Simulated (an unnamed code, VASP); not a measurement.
# Cross-check of CaCl2 (Hydrophilite) between VASP and the unnamed code

Aim: how closely do two programs agree when they are given the same cell, functional and k mesh?

Calculated with the unnamed code; plane waves, with VASP 6.6.1 beside it; single point at LDA.

The database entry behind the starting cell differs from later determinations by our own check (axes up to 0.7 % off later determinations), so it need not match the best structure at ambient conditions.

**1. Starting point**

The structure is orthorhombic, space group Pnnm (No. 58). The conventional cell has a = 6.240 Å, b = 6.430 Å, c = 4.200 Å, α = 90.00°, β = 90.00°, γ = 90.00°. Nearest to Ca lie 6 Cl at 2.70 to 2.77 Å. Nearest to Cl lie 3 Ca at 2.70 to 2.77 Å. Farther neighbours and most contacts between anions are not listed.

Structure file:

```cif
data_structure
_symmetry_space_group_name_H-M 'Pnnm'
_symmetry_Int_Tables_number 58
_cell_length_a 6.2400
_cell_length_b 6.4300
_cell_length_c 4.2000
_cell_angle_alpha 90.000
_cell_angle_beta 90.000
_cell_angle_gamma 90.000
_cell_volume 168.52
loop_
_atom_site_label
_atom_site_type_symbol
_atom_site_symmetry_multiplicity
_atom_site_Wyckoff_symbol
_atom_site_fract_x
_atom_site_fract_y
_atom_site_fract_z
_atom_site_occupancy
Ca1 Ca 2 a 0.50000 0.50000 0.50000 1
Cl1 Cl 4 g 0.22500 0.82500 0.50000 1
```

**2. VASP: single point, LDA**

A single point gives forces, pressure and levels at one fixed geometry, so differences don't come from the geometry; what else differs is listed under the comparison.

Lines of VASP's logs that name or quote its potential files are left out.

INCAR reads:

```
SYSTEM = CaCl2
PREC = Accurate
ENCUT = 400
EDIFF = 1E-07
NELM = 100
ISMEAR = 0
SIGMA = 0.01
LREAL = .FALSE.
ALGO = Normal
GGA = CA
NBANDS = 30
LORBIT = 11
LWAVE = .FALSE.
LCHARG = .FALSE.
KPAR = 4
```

POSCAR reads:

```
CaCl2
1.0
    6.2400000000      0.0000000000      0.0000000000
    0.0000000000      6.4300000000      0.0000000000
    0.0000000000      0.0000000000      4.2000000000
Ca Cl
2 4
Direct
    0.5000000000      0.5000000000      0.5000000000
    0.0000000000      0.0000000000      0.0000000000
    0.2250000000      0.8250000000      0.5000000000
    0.7750000000      0.1750000000      0.5000000000
    0.7250000000      0.6750000000      0.0000000000
    0.2750000000      0.3250000000      0.0000000000
```

KPOINTS reads:

```
Automatic mesh
0
Gamma
3 3 5
0 0 0
```

The projector-augmented-wave data sets are Ca_sv and Cl (PBE family, release 64).

The run is started by

```
> mpirun -np 4 vasp_std
```

Numbers of over 12 decimals in the logs are rounded to 6 here.

Output:

```text
[banner, memory and clock lines left out]
running    4 mpi-ranks, on    1 nodes
 distrk:  each k-point on    1 cores,    4 groups
 distr:  one band on    1 cores,    1 groups

 POSCAR found type information on POSCAR CaCl
 POSCAR found :  2 types and       6 ions
|                                                                             |
|               ----> ADVICE to this user running VASP <----                  |
|                                                                             |
|     You enforced a specific xc type in the INCAR file but a different       |
|     [... a line on the potential file left out ...]
|     I HOPE YOU KNOW WHAT YOU ARE DOING!                                     |
|                                                                             |

 LDA part: xc-table for (Slater(with rela. corr.)+CA(PZ))
 , standard interpolation
 POSCAR, INCAR and KPOINTS ok, starting setup
 FFT: planning ... GRIDC
 FFT: planning ... GRID_SOFT
 FFT: planning ... GRID
 WAVECAR not read
 entering main loop
       N       E                     dE             d eps       ncg     rms          rms(c)
DAV:   1     0.378825303671E+03    0.37883E+03   -0.19757E+04   736   0.119E+03
DAV:   2     0.124401721834E+01   -0.37758E+03   -0.36550E+03   974   0.321E+02
DAV:   3    -0.274176281512E+02   -0.28662E+02   -0.28573E+02  1044   0.855E+01
DAV:   4    -0.285450268548E+02   -0.11274E+01   -0.11259E+01  1200   0.164E+01
DAV:   5    -0.285793997116E+02   -0.34373E-01   -0.34365E-01  1056   0.209E+00    0.626E+00
DAV:   6    -0.281947279453E+02    0.38467E+00   -0.10252E+00   904   0.402E+00    0.379E+00
DAV:   7    -0.281561654778E+02    0.38562E-01   -0.28938E-01  1054   0.240E+00    0.137E+00
DAV:   8    -0.281560961502E+02    0.69328E-04   -0.35487E-02   992   0.105E+00    0.195E-01
DAV:   9    -0.281565319088E+02   -0.43576E-03   -0.32275E-03  1100   0.286E-01    0.974E-02
DAV:  10    -0.281567114866E+02   -0.17958E-03   -0.33681E-04  1072   0.831E-02    0.159E-02
DAV:  11    -0.281567167463E+02   -0.52597E-05   -0.30805E-05   956   0.343E-02    0.774E-03
DAV:  12    -0.281567175461E+02   -0.79982E-06   -0.42045E-06  1232   0.102E-02    0.320E-03
DAV:  13    -0.281567176886E+02   -0.14246E-06   -0.52935E-07   860   0.456E-03    0.110E-03
DAV:  14    -0.281567177356E+02   -0.47065E-07   -0.54419E-08   576   0.128E-03
   1 F= -.28156718E+02 E0= -.28156718E+02  d E =-.178703E-24
```

From OUTCAR (step 2):

```text
ion  position               nearest neighbor table
   1  0.500  0.500  0.500-   3 2.70   4 2.70   5 2.77   6 2.77   5 2.77   6 2.77
   2  0.000  0.000  0.000-   5 2.70   6 2.70   3 2.77   4 2.77   3 2.77   4 2.77
   3  0.225  0.825  0.500-   1 2.70   2 2.77   2 2.77
   4  0.775  0.175  0.500-   1 2.70   2 2.77   2 2.77
   5  0.725  0.675  0.000-   2 2.70   1 2.77   1 2.77
   6  0.275  0.325  0.000-   2 2.70   1 2.77   1 2.77

  LATTYP: Found a simple orthorhombic cell.
 ALAT       =     4.2000000000
 B/A-ratio  =     1.4857142857
 C/A-ratio  =     1.5309523810

 Subroutine GETGRP returns: Found  8 space group operations
 (whereof  4 operations were pure point group operations)

The static configuration has the point symmetry C_2h.
 The point group associated with its full space group is D_2h.

 Found     12 irreducible k-points:

   k-points           NKPTS =     12   k-points in BZ     NKDIM =     12   number of bands    NBANDS=     30

   dimension x,y,z NGX =    42 NGY =   42 NGZ =   28
   dimension x,y,z NGXF=    84 NGYF=   84 NGZF=   56

   ENCUT  =  400.0 eV  29.40 Ry    5.42 a.u.  10.18 10.49  6.85*2*pi/ulx,y,z

   NELECT =      48.0000    total number of electrons

 k-points in reciprocal lattice and weights: Automatic mesh
   0.00000000  0.00000000  0.00000000       0.022
   0.33333333  0.00000000  0.00000000       0.044
   0.00000000  0.33333333  0.00000000       0.044
   0.33333333  0.33333333  0.00000000       0.089
   0.00000000  0.00000000  0.20000000       0.044
   0.33333333  0.00000000  0.20000000       0.089
   0.00000000  0.33333333  0.20000000       0.089
   0.33333333  0.33333333  0.20000000       0.178
   0.00000000  0.00000000  0.40000000       0.044
   0.33333333  0.00000000  0.40000000       0.089
   0.00000000  0.33333333  0.40000000       0.089
   0.33333333  0.33333333  0.40000000       0.178

 average (electrostatic) potential at core
       1 -47.4671       2 -47.4671       3 -93.8850       4 -93.8850       5 -93.8850
       6 -93.8850

 E-fermi :  -0.6495

 k-point     1 :       0.0000    0.0000    0.0000
  band No.  band energies     occupation
    ...
     20      -1.8472      2.00000
     21      -1.1299      2.00000
     22      -0.8617      2.00000
     23      -0.8495      2.00000
     24      -0.7188      2.00000
     25       4.4008      0.00000
     26       4.4685      0.00000
     27       5.0350      0.00000
     28       5.3283      0.00000
     29       5.4501      0.00000
    ...

 k-point     2 :       0.3333    0.0000    0.0000
  band No.  band energies     occupation
    ...
     20      -1.6299      2.00000
     21      -1.4871      2.00000
     22      -1.2943      2.00000
     23      -0.9297      2.00000
     24      -0.7860      2.00000
     25       4.6975      0.00000
     26       4.8515      0.00000
     27       5.5310      0.00000
     28       5.5394      0.00000
     29       5.6709      0.00000
    ...

 k-point     3 :       0.0000    0.3333    0.0000
  band No.  band energies     occupation
    ...
     20      -1.6732      2.00000
     21      -1.4410      2.00000
     22      -1.3189      2.00000
     23      -0.9682      2.00000
     24      -0.9050      2.00000
     25       4.6763      0.00000
     26       4.8073      0.00000
     27       5.4218      0.00000
     28       5.6168      0.00000
     29       5.6558      0.00000
    ...

  Total       -2.4881137     -2.2279840     -3.5085150     -0.0000000      0.0000000      0.0000000
  in kB      -23.6557079    -21.1825282    -33.3571601     -0.0000000      0.0000000      0.0000000
  external PRESSURE =     -26.0651321 kB  Pullay stress =       0.0000000 kB

  energy-cutoff  :      400.00
  volume of cell :      168.52
      direct lattice vectors                 reciprocal lattice vectors
     6.240000000  0.000000000  0.000000000     0.160256410  0.000000000  0.000000000
     0.000000000  6.430000000  0.000000000     0.000000000  0.155520995  0.000000000
     0.000000000  0.000000000  4.200000000     0.000000000  0.000000000  0.238095238

 POSITION                                       TOTAL-FORCE (eV/Angst)
 -----------------------------------------------------------------------------------
      3.12000      3.21500      2.10000         0.000000      0.000000      0.000000
      0.00000      0.00000      0.00000         0.000000      0.000000      0.000000
      1.40400      5.30475      2.10000        -0.169501      0.128258     -0.000000
      4.83600      1.12525      2.10000         0.169501     -0.128258      0.000000
      4.52400      4.34025      0.00000        -0.169501     -0.128258     -0.000000
      1.71600      2.08975      0.00000         0.169501      0.128258      0.000000
 -----------------------------------------------------------------------------------
    total drift:                               -0.000000      0.000000     -0.000000

  FREE ENERGIE OF THE ION-ELECTRON SYSTEM (eV)
  ---------------------------------------------------
  free  energy   TOTEN  =       -28.1567177356 eV

  energy  without entropy=      -28.1567177356  energy(sigma->0) =      -28.15671774

 total charge
# of ion       s       p       d       tot
------------------------------------------
    1        2.026   5.846   0.218   8.091
    2        2.026   5.846   0.218   8.091
    3        1.574   3.521   0.000   5.095
    4        1.574   3.521   0.000   5.095
    5        1.574   3.521   0.000   5.095
    6        1.574   3.521   0.000   5.095
--------------------------------------------------
tot         10.347  25.777   0.437  36.561

[... 3 further parts left out ...]
```

The PAW data sets were made with PBE, though LDA sets exist; this is a small mismatch.

**3. The unnamed code: single point, LDA**

The unnamed code runs on its default PAW (the set named soft_2) files.

The same cell, functional (in two slightly different forms), mesh and smearing now go to the unnamed code, which takes its cutoff from its data sets.

input.yaml reads:

```yaml
crystal:
  lattice:
    - [6.24, 0.0, 0.0]
    - [0.0, 6.43, 0.0]
    - [0.0, 0.0, 4.2]
  atoms:
    - { symbol: Ca, position: [0.5, 0.5, 0.5] }
    - { symbol: Ca, position: [0.0, 0.0, 0.0] }
    - { symbol: Cl, position: [0.225, 0.825, 0.5] }
    - { symbol: Cl, position: [0.775, 0.175, 0.5] }
    - { symbol: Cl, position: [0.725, 0.675, 0.0] }
    - { symbol: Cl, position: [0.275, 0.325, 0.0] }
hamiltonian:
  xc: lda
  pseudopotentials: { kind: paw }
kpoints:
  mp_grid: { grid: [3, 3, 5] }
scf:
  occupations: { method: gaussian, width: 0.01 }
  n_extra_bands: 5
output:
  forces: true
  stress: true
  eigenvalues: true
```

The run is started by

```
> dft run input.yaml --threads 4 --pin off --max-ram 9216MiB --backend cpu --events-out ev --progress --plain --runs-dir out
```

Output:

```text
scf.n_extra_bands = 5 over 24 filled bands (N_el = 48.0): the run solves 29 bands
Engine: dft, aarch64-unknown-linux-gnu
Pseudopotentials: kind: paw
Pseudopotential: Ca, paw, valence charge 10, recommended cutoff 420 eV (normal), Ca.paw
Pseudopotential: Cl, paw, valence charge 7, recommended cutoff 420 eV (normal), Cl.paw
Functional definition: SPW92
  exchange = slater_x
  correlation = pw_c
Crystal: 6 atoms, lattice volume = 168.517 Å³
Basis set: ecut = 420 eV, 3295 PW (Γ)
Bands: 29, of which v1, the nominal top of the filled ones, is band 24 counted from 1 (23 counted from 0)
Symmetry: 8 space group operations
Space group: Pnnm (ITA 58), of the structure as read, at distance tolerance 5.5e-5 Å
k-points: 12 of 45
Non-local potential: Ca, projectors of the file, l = 0: 3, l = 1: 2, l = 2: 2
Non-local potential: Cl, projectors of the file, l = 0: 2, l = 1: 2, l = 2: 2
PAW form: soft (Blöchl's): semilocal exchange-correlation on the pseudo side does not see the compensation charge
PAW frozen core: Ca, regenerated for the run's functional, and the local potential with it (the file was generated under x = pbe(κ = 0.804, μ = 0.219515), c = pbe(β = 0.066725))
PAW frozen core: Cl, regenerated for the run's functional, and the local potential with it (the file was generated under x = pbe(κ = 0.804, μ = 0.219515), c = pbe(β = 0.066725))
PAW one-centre angular grid: Ca, 110 points (default); XC on 64 Gauss nodes
PAW one-centre angular grid: Cl, 110 points (default); XC on 64 Gauss nodes
Initial density: superposition of atomic densities (neutral atoms: chi_scale 0, normalization atom), corrected by the library's trained network
Initial wavefunctions: pseudopotential atomic-orbital guess
Functional: x = slater, c = lda
SCF iter   1: F=—  HF=-7735.919214 eV  |F-HF|=—  |Δ(HF+E_count)|=         —  Δρ=6.13e-3  dr2=6.95e-2  ethr=1.77e-3  ⟨swp⟩=10.6  Hψ=2037  notcnv=0
preconditioner: auto → Resta (q_TF=auto, 2.213 Å⁻¹)  ε∞=2.8  [insulator: Δε(μ)=4.972 eV  Ē_g=14.180 eV  σ=0.010 eV  W_gap=1.00  n_scr=34 (ndim 8)  ℏωp=19.0 eV  f_vac=0.075  D(μ)=0.00/eV (n_scr^D=0)  ε∞_Penn≈2.8]
SCF iter   2: F=—  HF=-7735.900965 eV  |F-HF|=—  |Δ(HF+E_count)|=   1.82e-2  Δρ=3.11e-3  dr2=1.35e-2  ethr=1.45e-4  ⟨swp⟩=2.1  Hψ=627  notcnv=0  defer=7
SCF iter   3: F=—  HF=-7735.897420 eV  |F-HF|=—  |Δ(HF+E_count)|=   3.55e-3  Δρ=5.58e-4  dr2=3.95e-4  ethr=2.82e-5  ⟨swp⟩=2.7  Hψ=537  notcnv=0  defer=13
SCF iter   4: F=—  HF=-7735.897448 eV  |F-HF|=—  |Δ(HF+E_count)|=   2.86e-5  Δρ=8.12e-5  dr2=1.24e-5  ethr=8.23e-7  ⟨swp⟩=1.1  Hψ=337  notcnv=0  defer=12
SCF iter   5: F=—  HF=-7735.897458 eV  |F-HF|=—  |Δ(HF+E_count)|=   1.00e-5  Δρ=1.94e-5  dr2=8.69e-7  ethr=2.59e-8  ⟨swp⟩=2.0  Hψ=522  notcnv=0  defer=12
SCF iter   6: F=-7735.897458 eV  HF=-7735.897458 eV  |F-HF|=1.10e-8  |Δ(HF+E_count)|=   1.83e-7  Δρ=3.91e-6  dr2=3.74e-8  ethr=2.08e-10  ⟨swp⟩=10.4  Hψ=1619  notcnv=0
SCF 1 converged in 6 iterations: F = -7735.897458 eV  dr2 = 3.74e-8
  greatest PAW one-centre occupation: 0.996 electrons in one spin orbital (limit 2), on the Ca atom at site 1 (counted from 0), in its partial waves of l = 0
SCF converged after 6 iterations
Free energy (F): -7735.897458 eV
Harris-Foulkes:  -7735.897458 eV  (|F-HF|=1.10e-8)
Internal energy: -7735.897458 eV  (E = F + TS)
E sigma→0 (E₀):  -7735.897458 eV
Fermi energy:    4.028607 eV
--- Per-component energies (eV) ---
  E_band       = -442.604625
  E_kinetic    = 1197.955406
  E_local      = -2799.320773  (includes V_loc(G=0)·N_el)
  E_nonlocal   = 254.152584
  E_hartree    = 927.628379
  E_xc         = -694.183953
  E_vxc        = -825.972243  (∫ρ·V_xc dr)
  E_paw        = -4133.498690  (= ΣΔE_a)
  E_vpaw       = -124.680048  (= ΣTr[D̂ρ^β])
  E_aug_tail   = 0.000385  (compensation charges beyond the density's cutoff)
  E_ewald      = -2489.959095
  E_core_change = 1.328298  (= ΣΔE_core)
  E_smearing   = -0.000000  (= −TS)
  E_closure    = 0.000000  (closes the sum)
  Σ components = -7735.897458   (vs F -7735.897458, Δ=0.00e0)
--- Forces (eV/Å), atoms counted from 1 ---
  atom   1  Ca     0.00000000     0.00000000     0.00000000
  atom   2  Ca     0.00000000     0.00000000     0.00000000
  atom   3  Cl    -0.17449042     0.12681261     0.00000000
  atom   4  Cl     0.17449042    -0.12681261     0.00000000
  atom   5  Cl    -0.17449042    -0.12681261     0.00000000
  atom   6  Cl     0.17449042     0.12681261     0.00000000
  max |Σ_I F_I| component: 0.00e0 eV/Å
--- Stress (GPa, compression-positive) ---
       -2.486053       0.000000       0.000000
        0.000000      -2.248990       0.000000
        0.000000       0.000000      -3.471828
  P = ⅓ Tr σ = -2.7356 GPa (-27.356 kbar)
--- Band table (eV; the first three rows and the last of 12) ---
  k-point 0: bands = [... 20 lower, 1.0557, 1.3261, 1.3381, 1.4735, 6.5837, 6.6531, 7.2150, 7.5115, ... 1 higher]
  k-point 1: bands = [... 20 lower, 0.5564, 1.1701, 1.1930, 1.3257, 7.0237, 7.3625, 7.4011, 7.4945, ... 1 higher]
  k-point 2: bands = [... 20 lower, 0.4703, 0.8893, 0.9521, 0.9651, 7.5020, 7.5963, 7.6666, 7.6756, ... 1 higher]
  k-point 11: bands = [... 20 lower, 0.8197, 1.0123, 1.0724, 1.1810, 7.1444, 7.3630, 7.5743, 7.9539, ... 1 higher]
```

It took 0.86 s on 4 threads of Arm Neoverse V2, shared host; peak memory 0.42 GiB; 3 s of CPU time.

The column dr2 measures how far the density is from self-consistency, as an energy; F and HF (Harris–Foulkes) agree once it is small.

The run ends at a pressure of -2.74 GPa, with forces up to 0.22 eV/Å.

**4. Differences**

Known differences besides the PAW data sets themselves: the two LDA forms differ slightly; the cutoff is 420 eV in the unnamed code and 400 eV in VASP; the unnamed code makes its cores anew for this functional, VASP keeps those of its PBE data sets. Total energies have different zeros and are not compared.

Both answers:

```tsv
quantity	unnamed code	VASP	difference
pressure (GPa)	-2.74	-2.61	-0.13
gap on the k mesh (eV)	5.110	5.120	-0.009
```

Forces (eV/Å; atoms numbered as in POSCAR):

```tsv
atom	unnamed code x, y, z	VASP x, y, z
Ca1	0.000, 0.000, 0.000	0.000, 0.000, 0.000
Ca2	0.000, 0.000, 0.000	0.000, 0.000, 0.000
Cl3	-0.174, 0.127, 0.000	-0.170, 0.128, 0.000
Cl4	0.174, -0.127, 0.000	0.170, -0.128, 0.000
Cl5	-0.174, -0.127, 0.000	-0.170, -0.128, 0.000
Cl6	0.174, 0.127, 0.000	0.170, 0.128, 0.000
```

The forces differ by 2.4 meV/Å r.m.s., which is 2.4 % of the r.m.s. force of 0.10 eV/Å (both taken over all components).

**5. Outcome**

```
r.m.s. force difference (single point, LDA) : 2.4 meV/Å
```

What this shows: The r.m.s. force difference is 2.4 meV/Å (single point, LDA), within the 12 meV/Å picked in this series as the mark of a large difference. Differences of this kind measure data sets and numerical settings, not the functional's error against experiment.

[Lines on the potential files, build, host, timing and source positions are cut from VASP's logs without a mark.]

[Logs are printed without paths, hosts, clocks, repeated set-up lines and the standing remarks that a program may print on its own settings, such as how far it seeks lower states.]

[Hosts, paths, dates, database ids (printed as entryN), source tags and the programs' standing remarks are cut or masked in the printed files.]
